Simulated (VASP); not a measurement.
# Li3Rh (Fm-3m) in VASP: notebook

Aim: see how the results for Li3Rh move with the level of theory and the settings. Levels: BLYP+D3(BJ), LDA, PBEsol. Tasks: single point, relaxation of cell and atoms.

Program: VASP 6.6.1. These are calculated values, not measurements. Logs are shortened: lines on timing, memory, paths and dates and some standing lists are left out, and cuts for length are marked.

### Step 1. The cell of the first run

Symmetry: Fm-3m, No. 225, cubic system. Conventional cell: a = 5.663 Å, b = 5.663 Å, c = 5.663 Å, α = 90.00°, β = 90.00°, γ = 90.00°. Within 3.2 Å of Li (site symmetry -43m) lie 10 Li at 2.45 to 2.83 Å and 4 Rh at 2.45 Å. Within 3.2 Å of Li (site symmetry m-3m) lie 8 Li at 2.45 Å and 6 Rh at 2.83 Å. Within 3.2 Å of Rh (site symmetry m-3m) lie 14 Li at 2.45 to 2.83 Å.

### Step 2. Single point, BLYP+D3(BJ)

The input, INCAR:

```
PREC = Accurate ; ENCUT = 520
EDIFF = 1E-6 ; ISMEAR = -1
SIGMA = 0.15 ; LREAL = F
LASPH = T ; NELM = 60
ALGO = Normal ; ISIF = 2
LWAVE = F ; LCHARG = T
GGA = B5 ; ALDAX = 1.0
AGGAX = 1.0 ; AGGAC = 1.0
ALDAC = 0.0 ; IVDW = 12
VDW_S6 = 1.0 ; VDW_S8 = 2.6996
VDW_A1 = 0.4298 ; VDW_A2 = 4.2359
LELF = T ; LVHAR = T
NBANDS = 20
```

The input, KPOINTS:

```
regular mesh
0
Gamma
  6 6 6
```

The input, POSCAR:

```
Li3Rh
1.0
    0.0000000000      2.8316009118      2.8316009118
    2.8316009118      0.0000000000      2.8316009118
    2.8316009118      2.8316009118      0.0000000000
Li Rh
3 1
Direct
    0.2500000000      0.2500000000      0.2500000000
    0.7500000000      0.7500000000      0.7500000000
    0.5000000000      0.5000000000      0.5000000000
    0.0000000000      0.0000000000      0.0000000000
```

Potentials or basis: VASP PAW PBE potentials, release 64 (Li_sv, Rh_pv).

Command:

```bash
$ cat potpaw_PBE.64/Li_sv/POTCAR potpaw_PBE.64/Rh_pv/POTCAR > POTCAR
$ mpirun -np 1 vasp_std > vasp.out
```

OUTCAR:

```text
PREC = Accurate
   ENCUT = 520
   EDIFF = 1E-6
   ISMEAR = -1
   LREAL = F
   LASPH = T
   NELM = 60
   ISIF = 2
   GGA = B5
   IVDW = 12
 IVDW          = 12

 ion  position               nearest neighbor table
   1  0.250  0.250  0.250-   3 2.45   4 2.45   4 2.45   4 2.45   4 2.45   3 2.45   3 2.45   3 2.45

   2  0.750  0.750  0.750-   3 2.45   4 2.45   3 2.45   3 2.45   3 2.45   4 2.45   4 2.45   4 2.45

   3  0.500  0.500  0.500-   1 2.45   2 2.45   1 2.45   1 2.45   1 2.45   2 2.45   2 2.45   2 2.45
                             4 2.83   4 2.83   4 2.83   4 2.83   4 2.83   4 2.83
   4  0.000  0.000  0.000-   1 2.45   2 2.45   2 2.45   2 2.45   2 2.45   1 2.45   1 2.45   1 2.45
                             3 2.83   3 2.83   3 2.83   3 2.83   3 2.83   3 2.83

  LATTYP: Found a face centered cubic cell.
 ALAT       =     5.6632018236

  Lattice vectors:

 A1 = (   0.0000000000,   2.8316009118,   2.8316009118)
 A2 = (   2.8316009118,   0.0000000000,   2.8316009118)
 A3 = (   2.8316009118,   2.8316009118,   0.0000000000)

Analysis of symmetry for initial positions (statically):
=====================================================================
 Subroutine PRICEL returns:
 Original cell was already a primitive cell.

 Routine SETGRP: Setting up the symmetry group for a
 face centered cubic supercell.

 Subroutine GETGRP returns: Found 48 space group operations
 (whereof 48 operations were pure point group operations)
 out of a pool of 48 trial point group operations.

The static configuration has the point symmetry O_h .

Analysis of symmetry for dynamics (positions and initial velocities):
=====================================================================
 Subroutine PRICEL returns:
 Original cell was already a primitive cell.

 Routine SETGRP: Setting up the symmetry group for a
 face centered cubic supercell.

 Subroutine GETGRP returns: Found 48 space group operations
 (whereof 48 operations were pure point group operations)
 out of a pool of 48 trial point group operations.

The dynamic configuration has the point symmetry O_h .

 Subroutine INISYM returns: Found 48 space group operations
 (whereof 48 operations are pure point group operations),
 and found     1 'primitive' translations

----------------------------------------------------------------------------------------

                                     Primitive cell

  volume of cell :      45.4073

  direct lattice vectors                    reciprocal lattice vectors
     0.000000000  2.831600912  2.831600912    -0.176578556  0.176578556  0.176578556
     2.831600912  0.000000000  2.831600912     0.176578556 -0.176578556  0.176578556
     2.831600912  2.831600912  0.000000000     0.176578556  0.176578556 -0.176578556

  length of vectors
     4.004488413  4.004488413  4.004488413     0.305843030  0.305843030  0.305843030

  position of ions in fractional coordinates (direct lattice)
     0.250000000  0.250000000  0.250000000
     0.750000000  0.750000000  0.750000000
     0.500000000  0.500000000  0.500000000
     0.000000000  0.000000000  0.000000000

  ion indices of the primitive-cell ions
   primitive index   ion index
                 1           1
                 2           2
                 3           3
                 4           4

----------------------------------------------------------------------------------------

 KPOINTS: regular mesh

Automatic generation of k-mesh.
 Grid dimensions read from file:
 generate k-points for:    6    6    6

 Generating k-lattice:

  Cartesian coordinates                     Fractional coordinates (reciprocal lattice)
    -0.029429759  0.029429759  0.029429759     0.166666667  0.000000000  0.000000000
     0.029429759 -0.029429759  0.029429759     0.000000000  0.166666667  0.000000000
     0.029429759  0.029429759 -0.029429759     0.000000000  0.000000000  0.166666667

  Length of vectors
     0.050973838  0.050973838  0.050973838

  Shift w.r.t. Gamma in fractional coordinates (k-lattice)
     0.000000000  0.000000000  0.000000000

 Subroutine IBZKPT returns following result:
 ===========================================

 Found     16 irreducible k-points:

 Following reciprocal coordinates:
            Coordinates               Weight
  0.000000  0.000000  0.000000      1.000000
  0.166667  0.000000  0.000000      8.000000
  0.333333  0.000000  0.000000      8.000000
  0.500000  0.000000  0.000000      4.000000
  0.166667  0.166667  0.000000      6.000000
  0.333333  0.166667  0.000000     24.000000
[... 8 lines left out ...]
 -0.333333  0.333333  0.166667     24.000000
 -0.333333  0.500000  0.166667     12.000000
   k-points           NKPTS =     16   k-points in BZ     NKDIM =     16   number of bands    NBANDS=     20
   number of dos      NEDOS =    301   number of ions     NIONS =      4
   total plane-waves  NPLWV =  27000
   dimension x,y,z NGX =    30 NGY =   30 NGZ =   30
   dimension x,y,z NGXF=    60 NGYF=   60 NGZF=   60
   ions per type =               3   1
   NGX,Y,Z   is equivalent  to a cutoff of  12.45, 12.45, 12.45 a.u.
   NGXF,Y,Z  is equivalent  to a cutoff of  24.91, 24.91, 24.91 a.u.
 SYSTEM =  unknown system
   PREC   = accura    normal or accurate (medium, high low for compatibility)
   ISTART =      0    job   : 0-new  1-cont  2-samecut
   ICHARG =      2    charge: 1-file 2-atom 10-const
   ISPIN  =      1    spin polarized calculation?
   LNONCOLLINEAR =      F non collinear calculations
   LSORBIT =      F    spin-orbit coupling
   LASPH  =      T    aspherical Exc in radial PAW
   ENCUT  =  520.0 eV  38.22 Ry    6.18 a.u.   7.45  7.45  7.45*2*pi/ulx,y,z
   NELM   =     60;   NELMIN=  2; NELMDL= -5     # of ELM steps
   EDIFF  = 0.1E-05   stopping-criterion for ELM
   LREAL  =      F    real-space projection
   EDIFFG = 0.1E-04   stopping-criterion for IOM
   NSW    =      0    number of steps for IOM
   IBRION =     -1    ionic relax: 0-MD 1-quasi-New 2-CG
   NFREE  =      0    steps in history (QN), initial steepest desc. (CG)
   ISIF   =      2    stress and relaxation
   ISYM   =      2    0-nonsym 1-usesym 2-fastsym
   POTIM  = 0.5000    time-step for ionic-motion
   TEBEG  =    0.0;   TEEND  =   0.0 temperature during run
   PSTRESS=    0.0 pullay stress
   NELECT =      24.0000    total number of electrons
   NUPDOWN=      -1.0000    fix difference up-down
   EMIN   =  10.00;   EMAX   =-10.00  energy-range for DOS
   EFERMI =   0.00;   METHOD = LEGACY
   ISMEAR =    -1;   SIGMA  =   0.15  broadening in eV -4-tet -1-fermi 0-gaus
   EFERMI_NEDOS =   21; number of points for ismear=-14 and -15
   IALGO  =     38    algorithm
   IMIX   =      4    mixing-type and parameters
     AMIX     =   0.40;   BMIX     =  1.00
     AMIX_MAG =   1.60;   BMIX_MAG =  1.00
  volume/ion in A,a.u.               =      11.35        76.61
  Fermi-wavevector in a.u.,A,eV,Ry     =   1.323640  2.501317 23.837717  1.752023
  Thomas-Fermi vector in A             =   2.453233
   LORBIT       =      0    0 simple, 1 ext, 2 COOP (PROOUT), +10 PAW based schemes
   GGA     = B5    functional components
   LHFCALC =     F    Hartree Fock is set to
   AEXX    =    0.0000 exact exchange contribution
   IVDW    =    12    specifies the selected vdW correction
   LEPSILON=     F    determine dielectric tensor
   LRPA    =     F    only Hartree local field effects (RPA)
 non-spin polarized calculation
  energy-cutoff  :      520.00
  volume of cell :       45.41
 maximum number of plane-waves:      1243
 NGX is ok and might be reduce to    30
   NGX = 15   NGY = 15   NGZ = 15

 number of electron      24.0000005 magnetization

 Free energy of the ion-electron system (eV)
  ---------------------------------------------------
  ext. energy  EPLUGINS =         0.00000000
  ---------------------------------------------------
  free energy    TOTEN  =       -11.48245451 eV

  energy without entropy =      -11.39342578  energy(sigma->0) =      -11.43794015

 E-fermi :   5.4443     XC(G=0):  -9.8624

 val. band max:        5.4200776042   @ k =  -0.3333   0.5000   0.1667
 cond. band min:       5.5664967097   @ k =   0.5000   0.1667   0.0000
 fundamental gap:      0.1464191055
 Fermi energy:         5.4443427414

 k-point     1 :       0.0000    0.0000    0.0000
  band No.  band energies     occupation
      1     -40.7700      2.00000
      2     -40.1286      2.00000
      3     -40.0928      2.00000
      4     -39.2827      2.00000
      5     -39.2827      2.00000
      6     -39.2827      2.00000
[... 12 lines left out ...]
     19      15.3368      0.00000
     20      15.3369      0.00000

 k-point     2 :       0.1667    0.0000    0.0000
  band No.  band energies     occupation
      1     -40.7685      2.00000
      2     -40.1347      2.00000
      3     -40.0964      2.00000
      4     -39.2831      2.00000
      5     -39.2831      2.00000
      6     -39.2753      2.00000
[... 12 lines left out ...]
     19      15.7519      0.00000
     20      15.7519      0.00000

 k-point     3 :       0.3333    0.0000    0.0000
  band No.  band energies     occupation
      1     -40.7654      2.00000
      2     -40.1433      2.00000
      3     -40.1079      2.00000
      4     -39.2837      2.00000
      5     -39.2837      2.00000
      6     -39.2602      2.00000
[... 12 lines left out ...]
     19      17.5599      0.00000
     20      17.5599      0.00000

 k-point     4 :       0.5000    0.0000    0.0000
  band No.  band energies     occupation
      1     -40.7636      2.00000
      2     -40.1450      2.00000
      3     -40.1164      2.00000
      4     -39.2841      2.00000
      5     -39.2841      2.00000
      6     -39.2527      2.00000
[... 245 lines left out ...]
 k-point    15 :      -0.3333    0.3333    0.1667
  band No.  band energies     occupation
      1     -40.7599      2.00000
      2     -40.1402      2.00000
      3     -40.1331      2.00000
      4     -39.2850      2.00000
      5     -39.2686      2.00000
      6     -39.2608      2.00000
[... 12 lines left out ...]
     19      17.8417      0.00000
     20      17.9083      0.00000

 k-point    16 :      -0.3333    0.5000    0.1667
  band No.  band energies     occupation
      1     -40.7586      2.00000
      2     -40.1530      2.00000
      3     -40.1237      2.00000
      4     -39.2855      2.00000
      5     -39.2746      2.00000
      6     -39.2529      2.00000
[... 12 lines left out ...]
     19      17.9396      0.00000
     20      19.1765      0.00000

------------------------ aborting loop because EDIFF is reached ----------------------------------------

 Edisp (eV)   -3.56336

 E8    (eV) :    -2.5990

  FORCE on cell =-STRESS in cart. coord.  units (eV):
  Direction    XX          YY          ZZ          XY          YZ          ZX
  --------------------------------------------------------------------------------------
  -------------------------------------------------------------------------------------
  Total       0.04004     0.04004     0.04004     0.00000     0.00000    -0.00000
  in kB       1.41275     1.41275     1.41275     0.00000     0.00000    -0.00000
  external pressure =        1.41 kB  Pullay stress =        0.00 kB

 VOLUME and BASIS-vectors are now :
 -----------------------------------------------------------------------------
  energy-cutoff  :      520.00
  volume of cell :       45.41
      direct lattice vectors                 reciprocal lattice vectors
     0.000000000  2.831600912  2.831600912    -0.176578556  0.176578556  0.176578556
     2.831600912  0.000000000  2.831600912     0.176578556 -0.176578556  0.176578556
     2.831600912  2.831600912  0.000000000     0.176578556  0.176578556 -0.176578556

 POSITION                                       TOTAL-FORCE (eV/Angst)
 -----------------------------------------------------------------------------------
      1.41580      1.41580      1.41580         0.000000      0.000000      0.000000
      4.24740      4.24740      4.24740        -0.000000     -0.000000     -0.000000
      2.83160      2.83160      2.83160         0.000000      0.000000     -0.000000
      0.00000      0.00000      0.00000         0.000000      0.000000     -0.000000
 -----------------------------------------------------------------------------------
    total drift:                                0.000000     -0.000000      0.000000

  FREE ENERGIE OF THE ION-ELECTRON SYSTEM (eV)
  ---------------------------------------------------
  free  energy   TOTEN  =       -15.0458151047 eV

  energy  without entropy=      -14.9567863685  energy(sigma->0) =      -15.00130074
```

Run time: 26 s. Hardware: 1 thread of Intel Xeon Platinum 8259CL at 2.50GHz (Skylake/Cascade Lake), shared host; peak memory 0.18 GiB.

What came out:

```yaml
Free_energy: -15.0458 eV
Band_gap_on_the_k_mesh: zero (bands 12 and 13 overlap by 0.17 eV)
Dispersion_energy_per_atom: -0.891 eV
```

Caveat: the cutoff is under 1.25 times the usual one of these potentials, so pressure, stress and relaxed cells hold a basis-set (Pulay) error; the PAW data sets were made with another functional, which shifts forces and pressure a little.

### Step 3. Single point, LDA

This run uses another cell than the first one, of 12.52 Å³/atom.

The input, INCAR:

```
SYSTEM = Li3Rh
  PREC = Accurate
  ENCUT = 520
  EDIFF = 1E-6
  ISMEAR = -1
  SIGMA = 0.15
  LREAL = .False.
  LASPH = .True.
  NELM = 100
  ALGO = Normal
  ISIF = 2
  LWAVE = .False.
  LCHARG = .False.
  NBANDS = 20
```

The input, KPOINTS:

```
regular mesh
0
Gamma
  6 6 6
  0 0 0
```

The input, POSCAR:

```
Li3Rh
1.0
    0.0000000000      2.9253490643      2.9253490643
    2.9253490643      0.0000000000      2.9253490643
    2.9253490643      2.9253490643      0.0000000000
Li Rh
3 1
Direct
    0.2500000000      0.2500000000      0.2500000000
    0.7500000000      0.7500000000      0.7500000000
    0.5000000000      0.5000000000      0.5000000000
    0.0000000000      0.0000000000      0.0000000000
```

Potentials or basis: VASP PAW LDA potentials, release 64 (Li_sv, Rh_pv).

Command:

```bash
$ cat potpaw_LDA.64/Li_sv/POTCAR potpaw_LDA.64/Rh_pv/POTCAR > POTCAR
$ mpirun -np 1 vasp_std > vasp.out
```

Wall time 8.9 s (1 thread of Intel Xeon Platinum 8259CL at 2.50GHz (Skylake/Cascade Lake), shared host); peak memory 0.15 GiB.

Results (log left out):

```
Free energy            : -14.9134 eV
Band gap on the k mesh : zero (bands 12 and 13 overlap by 0.14 eV)
```

Levels at points of the mesh, in eV from the Fermi level:
```tsv
k point	band 8	band 9	band 10	band 11	band 12	band 13	band 14	band 15	band 16	band 17
(0.00, 0.00, 0.00)	-1.70	-1.70	-1.70	-0.88	-0.88	5.67	5.67	5.67	8.20	8.20
(0.50, 0.00, 0.00)	-1.71	-1.71	-1.02	-0.64	-0.64	-0.18	4.83	4.83	6.60	6.60
(0.50, 0.50, 0.00)	-1.55	-0.61	-0.61	-0.56	-0.15	0.38	1.09	1.09	7.25	9.23
```

Caveat: the cutoff is under 1.25 times the usual one of these potentials, so pressure, stress and relaxed cells hold a basis-set (Pulay) error.

(Part 1 of 2 ends here.)
